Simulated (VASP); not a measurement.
# Mg2Rh (I4/mmm) in VASP: further runs

Runs on Mg2Rh. Level: PBEsol. Tasks: single point.

Program: VASP 6.6.1. These are calculated values, not measurements. Logs are shortened: lines on timing, memory, paths and dates and some standing lists are left out, and cuts for length are marked.

## 1. The cell of the first run

The structure is tetragonal, space group I4/mmm (No. 139). The conventional cell has a = 3.199 Å, b = 3.199 Å, c = 9.980 Å, α = 90.00°, β = 90.00°, γ = 90.00°. Mg (site symmetry 4mm) has 5 Rh at 2.68 to 3.56 Å and 9 Mg at 2.86 to 3.20 Å within 3.6 Å. Within 3.6 Å of Rh (site symmetry 4/mmm) lie 10 Mg at 2.68 to 3.56 Å and 4 Rh at 3.20 Å.

## 2. Single point, PBEsol (biaxial strain in the a-b plane: +1.0 %)

Contents of INCAR:

```
PREC = Accurate
ENCUT = 520
EDIFF = 1E-6
ISMEAR = 0
SIGMA = 0.1
LREAL = F
LASPH = T
NELM = 100
ALGO = Fast
ISIF = 2
LWAVE = F
LCHARG = F
GGA = PS
NBANDS = 28
```

Contents of KPOINTS:

```
Automatic mesh
0
Gamma
  12 12 4
```

Contents of POSCAR:

```
Mg2Rh
1.0
    3.1994640065      0.0000000000      0.0000000000
    0.0000000000      3.1994640065      0.0000000000
    0.0000000000      0.0000000000      9.9804800411
Mg Rh
4 2
Direct
    0.5000000000      0.5000000000      0.1433265907
    0.0000000000      0.0000000000      0.3566734093
    0.0000000000      0.0000000000      0.6433265907
    0.5000000000      0.5000000000      0.8566734093
    0.0000000000      0.0000000000      0.0000000000
    0.5000000000      0.5000000000      0.5000000000
```

Potentials or basis: VASP PAW PBE potentials, release 64 (Mg, Rh_pv).

Started as:

```console
$ cat potpaw_PBE.64/Mg/POTCAR potpaw_PBE.64/Rh_pv/POTCAR > POTCAR
$ mpirun -np 1 vasp_std > vasp.out
```

OUTCAR:

```text
PREC = Accurate
   ENCUT = 520
   EDIFF = 1E-6
   ISMEAR = 0
   LREAL = F
   LASPH = T
   NELM = 100
   ISIF = 2
   GGA = PS

 ion  position               nearest neighbor table
   1  0.500  0.500  0.143-   5 2.68   5 2.68   5 2.68   5 2.68   4 2.86   2 3.11   2 3.11   2 3.11
                             2 3.11
   2  0.000  0.000  0.357-   6 2.68   6 2.68   6 2.68   6 2.68   3 2.86   1 3.11   1 3.11   1 3.11
                             1 3.11
   3  0.000  0.000  0.643-   6 2.68   6 2.68   6 2.68   6 2.68   2 2.86   4 3.11   4 3.11   4 3.11
                             4 3.11
   4  0.500  0.500  0.857-   5 2.68   5 2.68   5 2.68   5 2.68   1 2.86   3 3.11   3 3.11   3 3.11
                             3 3.11
   5  0.000  0.000  0.000-   1 2.68   4 2.68   1 2.68   4 2.68   1 2.68   4 2.68   1 2.68   4 2.68

   6  0.500  0.500  0.500-   2 2.68   3 2.68   2 2.68   3 2.68   2 2.68   3 2.68   2 2.68   3 2.68

  LATTYP: Found a simple tetragonal cell.
 ALAT       =     3.1994640065
 C/A-ratio  =     3.1194225098

  Lattice vectors:

 A1 = (   3.1994640065,   0.0000000000,   0.0000000000)
 A2 = (   0.0000000000,   3.1994640065,   0.0000000000)
 A3 = (   0.0000000000,   0.0000000000,   9.9804800411)

Analysis of symmetry for initial positions (statically):
=====================================================================
 Subroutine PRICEL returns following result:

  LATTYP: Found a body centered tetragonal cell.
 ALAT       =     3.1994640065
 C/A-ratio  =     3.1194225098

  Lattice vectors:

 A1 = (  -1.5997320032,   1.5997320033,   4.9902400205)
 A2 = (   1.5997320033,  -1.5997320032,   4.9902400206)
 A3 = (   1.5997320032,   1.5997320032,  -4.9902400205)

   2 primitive cells build up your supercell.

 Routine SETGRP: Setting up the symmetry group for a
 simple tetragonal supercell.

 Subroutine GETGRP returns: Found 16 space group operations
 (whereof 16 operations were pure point group operations)
 out of a pool of 16 trial point group operations.

The static configuration has the point symmetry D_4h.

Analysis of symmetry for dynamics (positions and initial velocities):
=====================================================================
 Subroutine PRICEL returns following result:

  LATTYP: Found a body centered tetragonal cell.
 ALAT       =     3.1994640065
 C/A-ratio  =     3.1194225098

  Lattice vectors:

 A1 = (  -1.5997320032,   1.5997320033,   4.9902400205)
 A2 = (   1.5997320033,  -1.5997320032,   4.9902400206)
 A3 = (   1.5997320032,   1.5997320032,  -4.9902400205)

   2 primitive cells build up your supercell.

 Routine SETGRP: Setting up the symmetry group for a
 simple tetragonal supercell.

 Subroutine GETGRP returns: Found 16 space group operations
 (whereof 16 operations were pure point group operations)
 out of a pool of 16 trial point group operations.

The dynamic configuration has the point symmetry D_4h.

 Subroutine INISYM returns: Found 16 space group operations
 (whereof 16 operations are pure point group operations),
 and found     2 'primitive' translations

----------------------------------------------------------------------------------------

                                     Primitive cell

  volume of cell :      51.0829

  direct lattice vectors                    reciprocal lattice vectors
    -1.599732003  1.599732003  4.990240021    -0.000000000  0.312552352  0.100195581
     1.599732003 -1.599732003  4.990240021     0.312552352  0.000000000  0.100195581
     1.599732003  1.599732003 -4.990240021     0.312552352  0.312552352 -0.000000000

  length of vectors
     5.479122231  5.479122231  5.479122231     0.328219633  0.328219633  0.442015775

  position of ions in fractional coordinates (direct lattice)
     0.643326591  0.643326591  0.000000000
     0.356673409  0.356673409  1.000000000
     0.000000000  1.000000000  0.000000000

  ion indices of the primitive-cell ions
   primitive index   ion index
                 1           1
                 2           4
                 3           6

----------------------------------------------------------------------------------------

 KPOINTS: Automatic mesh

Automatic generation of k-mesh.
 Grid dimensions read from file:
 generate k-points for:   12   12    4

 Generating k-lattice:

  Cartesian coordinates                     Fractional coordinates (reciprocal lattice)
     0.026046029  0.000000000  0.000000000     0.083333333  0.000000000  0.000000000
     0.000000000  0.026046029  0.000000000     0.000000000  0.083333333  0.000000000
     0.000000000  0.000000000  0.025048895     0.000000000  0.000000000  0.250000000

  Length of vectors
     0.026046029  0.026046029  0.025048895

  Shift w.r.t. Gamma in fractional coordinates (k-lattice)
     0.000000000  0.000000000  0.000000000

 Subroutine IBZKPT returns following result:
 ===========================================

 Found     84 irreducible k-points:

 Following reciprocal coordinates:
            Coordinates               Weight
  0.000000  0.000000  0.000000      1.000000
  0.083333  0.000000  0.000000      4.000000
  0.166667  0.000000  0.000000      4.000000
  0.250000  0.000000  0.000000      4.000000
  0.333333  0.000000  0.000000      4.000000
  0.416667  0.000000  0.000000      4.000000
[... 16 lines left out ...]
  0.333333  0.333333  0.000000      4.000000
  0.416667  0.333333  0.000000      8.000000
 [... further k-points ...]
   k-points           NKPTS =     84   k-points in BZ     NKDIM =     84   number of bands    NBANDS=     28
   number of dos      NEDOS =    301   number of ions     NIONS =      6
   total plane-waves  NPLWV =  46080
   dimension x,y,z NGX =    24 NGY =   24 NGZ =   80
   dimension x,y,z NGXF=    48 NGYF=   48 NGZF=  160
   ions per type =               4   2
   NGX,Y,Z   is equivalent  to a cutoff of  12.47, 12.47, 13.33 a.u.
   NGXF,Y,Z  is equivalent  to a cutoff of  24.94, 24.94, 26.65 a.u.
 SYSTEM =  unknown system
   PREC   = accura    normal or accurate (medium, high low for compatibility)
   ISTART =      0    job   : 0-new  1-cont  2-samecut
   ICHARG =      2    charge: 1-file 2-atom 10-const
   ISPIN  =      1    spin polarized calculation?
   LNONCOLLINEAR =      F non collinear calculations
   LSORBIT =      F    spin-orbit coupling
   LASPH  =      T    aspherical Exc in radial PAW
   ENCUT  =  520.0 eV  38.22 Ry    6.18 a.u.   5.95  5.95 18.56*2*pi/ulx,y,z
   NELM   =    100;   NELMIN=  2; NELMDL= -5     # of ELM steps
   EDIFF  = 0.1E-05   stopping-criterion for ELM
   LREAL  =      F    real-space projection
   EDIFFG = 0.1E-04   stopping-criterion for IOM
   NSW    =      0    number of steps for IOM
   IBRION =     -1    ionic relax: 0-MD 1-quasi-New 2-CG
   NFREE  =      0    steps in history (QN), initial steepest desc. (CG)
   ISIF   =      2    stress and relaxation
   ISYM   =      2    0-nonsym 1-usesym 2-fastsym
   POTIM  = 0.5000    time-step for ionic-motion
   TEBEG  =    0.0;   TEEND  =   0.0 temperature during run
   PSTRESS=    0.0 pullay stress
   NELECT =      38.0000    total number of electrons
   NUPDOWN=      -1.0000    fix difference up-down
   EMIN   =  10.00;   EMAX   =-10.00  energy-range for DOS
   EFERMI =   0.00;   METHOD = LEGACY
   ISMEAR =     0;   SIGMA  =   0.10  broadening in eV -4-tet -1-fermi 0-gaus
   EFERMI_NEDOS =   21; number of points for ismear=-14 and -15
   IALGO  =     68    algorithm
   IMIX   =      4    mixing-type and parameters
     AMIX     =   0.40;   BMIX     =  1.00
     AMIX_MAG =   1.60;   BMIX_MAG =  1.00
  volume/ion in A,a.u.               =      17.03       114.91
  Fermi-wavevector in a.u.,A,eV,Ry     =   1.177337  2.224844 18.859335  1.386122
  Thomas-Fermi vector in A             =   2.313685
   LORBIT       =      0    0 simple, 1 ext, 2 COOP (PROOUT), +10 PAW based schemes
   GGA     = PS    functional components
   LHFCALC =     F    Hartree Fock is set to
   AEXX    =    0.0000 exact exchange contribution
   IVDW    =     0    specifies the selected vdW correction
   LEPSILON=     F    determine dielectric tensor
   LRPA    =     F    only Hartree local field effects (RPA)
 non-spin polarized calculation
 RMM-DIIS sequential band-by-band and
 Gauss-broadening in eV      SIGMA  =   0.10
  energy-cutoff  :      520.00
  volume of cell :      102.17
 maximum number of plane-waves:      2796
 NGX is ok and might be reduce to    24
   NGX = 11   NGY = 11   NGZ = 37

 number of electron      37.9999993 magnetization

 Free energy of the ion-electron system (eV)
  ---------------------------------------------------
  ext. energy  EPLUGINS =         0.00000000
  ---------------------------------------------------
  free energy    TOTEN  =       -25.38860784 eV

  energy without entropy =      -25.37931181  energy(sigma->0) =      -25.38395983

 E-fermi :   5.1582     XC(G=0): -10.5384

 val. band max:        5.1278290243   @ k =   0.4167   0.0833   0.2500
 cond. band min:       5.1763815959   @ k =   0.5000   0.5000   0.2500
 fundamental gap:      0.0485525716
 Fermi energy:         5.1582350157

 k-point     1 :       0.0000    0.0000    0.0000
  band No.  band energies     occupation
      1     -40.3300      2.00000
      2     -40.3300      2.00000
      3     -40.3300      2.00000
      4     -40.3300      2.00000
      5     -40.3022      2.00000
      6     -40.3022      2.00000
[... 20 lines left out ...]
     27      13.4815      0.00000
     28      13.4945      0.00000

 k-point     2 :       0.0833    0.0000    0.0000
  band No.  band energies     occupation
      1     -40.3343      2.00000
      2     -40.3343      2.00000
      3     -40.3297      2.00000
      4     -40.3297      2.00000
      5     -40.3018      2.00000
      6     -40.3018      2.00000
[... 674 lines left out ...]
 k-point    24 :       0.4167    0.3333    0.0000
  band No.  band energies     occupation
      1     -40.3847      2.00000
      2     -40.3847      2.00000
      3     -40.3722      2.00000
      4     -40.3722      2.00000
      5     -40.2926      2.00000
      6     -40.2926      2.00000
[... 20 lines left out ...]
     27      10.7551      0.00000
     28      11.2151      0.00000

 [... further k-points ...]

------------------------ aborting loop because EDIFF is reached ----------------------------------------

  FORCE on cell =-STRESS in cart. coord.  units (eV):
  Direction    XX          YY          ZZ          XY          YZ          ZX
  --------------------------------------------------------------------------------------
  -------------------------------------------------------------------------------------
  Total       -1.1506887     -1.1506887     -0.3137245      0.0000000      0.0000000     -0.0000000
  in kB      -18.0452345    -18.0452345     -4.9198650      0.0000000      0.0000000     -0.0000000
  external PRESSURE =     -13.6701113 kB  Pullay stress =       0.0000000 kB

 VOLUME and BASIS-vectors are now :
 -----------------------------------------------------------------------------
  energy-cutoff  :      520.00
  volume of cell :      102.17
      direct lattice vectors                 reciprocal lattice vectors
     3.199464006  0.000000000  0.000000000     0.312552352  0.000000000  0.000000000
     0.000000000  3.199464006  0.000000000     0.000000000  0.312552352  0.000000000
     0.000000000  0.000000000  9.980480041     0.000000000  0.000000000  0.100195581

 POSITION                                       TOTAL-FORCE (eV/Angst)
 -----------------------------------------------------------------------------------
      1.59973      1.59973      1.43047        -0.000000     -0.000000      0.016498
      0.00000      0.00000      3.55977        -0.000000     -0.000000     -0.016498
      0.00000      0.00000      6.42071        -0.000000     -0.000000      0.016498
      1.59973      1.59973      8.55001         0.000000     -0.000000     -0.016498
      0.00000      0.00000      0.00000        -0.000000      0.000000      0.000000
      1.59973      1.59973      4.99024         0.000000      0.000000      0.000000
 -----------------------------------------------------------------------------------
    total drift:                                0.000000      0.000000      0.000000

  FREE ENERGIE OF THE ION-ELECTRON SYSTEM (eV)
  ---------------------------------------------------
  free  energy   TOTEN  =       -25.3886078409 eV

  energy  without entropy=      -25.3793118092  energy(sigma->0) =      -25.38395983
```

Run time: 4.9 min. Hardware: 1 thread of Intel Xeon 8259CL, shared host; peak memory 0.35 GiB.

What came out:

| Quantity | Value |
| --- | --- |
| Free energy | -25.3886 eV |
| Pressure | -1.4 GPa |
| Largest force | 0.016 eV/Å |
| Band gap on the k mesh | zero (bands 19 and 20 overlap by 2.30 eV) |

Forces on the atoms (eV/Å):
```
Mg   0.000  0.000  0.016
Mg   0.000  0.000 -0.016
Mg   0.000  0.000  0.016
Mg   0.000  0.000 -0.016
Rh   0.000  0.000  0.000
Rh   0.000  0.000  0.000
```

Caveat: the cell differs from its parent crystal (biaxial strain in the a-b plane: +1.0 %); the PAW data sets were made with another functional, which shifts forces and pressure a little.

## 3. Single point, PBEsol (biaxial strain in the a-b plane: +2.0 %, then relaxed in part)

Contents of INCAR:

```
ALGO = Normal ; EDIFF = 1E-6
ENCUT = 520 ; GGA = PS
ISIF = 2 ; ISMEAR = 0
LASPH = T ; LCHARG = F
LREAL = F ; LWAVE = F
NBANDS = 28 ; NELM = 80
PREC = Accurate ; SIGMA = 0.1
```

Contents of KPOINTS:

```
k-points
0
Gamma
  12 12 4
```

Contents of POSCAR:

```
Mg2Rh
1.0
    3.2311418679      0.0000000000      0.0000000000
    0.0000000000      3.2311418679      0.0000000000
    0.0000000000      0.0000000000      9.7063380361
Mg Rh
4 2
Direct
    0.5000000000      0.5000000000      0.1455811200
    0.0000000000      0.0000000000      0.3544188800
    0.0000000000      0.0000000000      0.6455811200
    0.5000000000      0.5000000000      0.8544188800
    0.0000000000      0.0000000000      0.0000000000
    0.5000000000      0.5000000000      0.5000000000
```

Potentials or basis: VASP PAW PBE potentials, release 64 (Mg, Rh_pv).

Started as:

```console
$ cat potpaw_PBE.64/Mg/POTCAR potpaw_PBE.64/Rh_pv/POTCAR > POTCAR
$ mpirun -np 1 vasp_std > vasp.out
```

Run time: 3.5 min. Hardware: 1 thread of Intel Xeon 8259CL, shared host; peak memory 0.33 GiB.

Results (log left out):

```yaml
Free_energy: -25.3678 eV
Pressure: -1.6 GPa
Band_gap_on_the_k_mesh: zero (bands 19 and 20 overlap by 2.28 eV)
```

Stress tensor (GPa, compression positive):
```
-2.32  0.00  0.00
 0.00 -2.32  0.00
 0.00  0.00 -0.04
```

Levels at points of the mesh, in eV from the Fermi level:
| k point | band 15 | band 16 | band 17 | band 18 | band 19 | band 20 | band 21 | band 22 | band 23 | band 24 |
| --- | --- | --- | --- | --- | --- | --- | --- | --- | --- | --- |
| (0.00, 0.00, 0.00) | -1.25 | -1.18 | -1.18 | -0.78 | -0.78 | -0.39 | 1.73 | 6.57 | 6.57 | 6.64 |
| (0.50, 0.00, 0.00) | -1.68 | -1.68 | -1.10 | -1.10 | -0.85 | -0.85 | 0.62 | 0.62 | 3.41 | 3.41 |
| (0.50, 0.50, 0.00) | -0.33 | -0.33 | 0.01 | 0.01 | 1.28 | 1.28 | 1.98 | 1.98 | 2.56 | 2.56 |
| (0.00, 0.00, 0.50) | -1.22 | -1.22 | -1.22 | -1.22 | -0.78 | -0.78 | 4.03 | 4.03 | 7.06 | 7.06 |
| (0.50, 0.00, 0.50) | -1.70 | -1.70 | -1.10 | -1.10 | -0.33 | -0.33 | 0.52 | 0.52 | 2.91 | 2.91 |
| (0.50, 0.50, 0.50) | 0.01 | 0.01 | 0.34 | 0.34 | 0.34 | 0.34 | 2.13 | 2.13 | 2.47 | 2.47 |

Caveat: the cell differs from its parent crystal (biaxial strain in the a-b plane: +2.0 %, then relaxed in part); the PAW data sets were made with another functional, which shifts forces and pressure a little.

The gap in the log of VASP goes by the Fermi energy; the results here count the filled bands.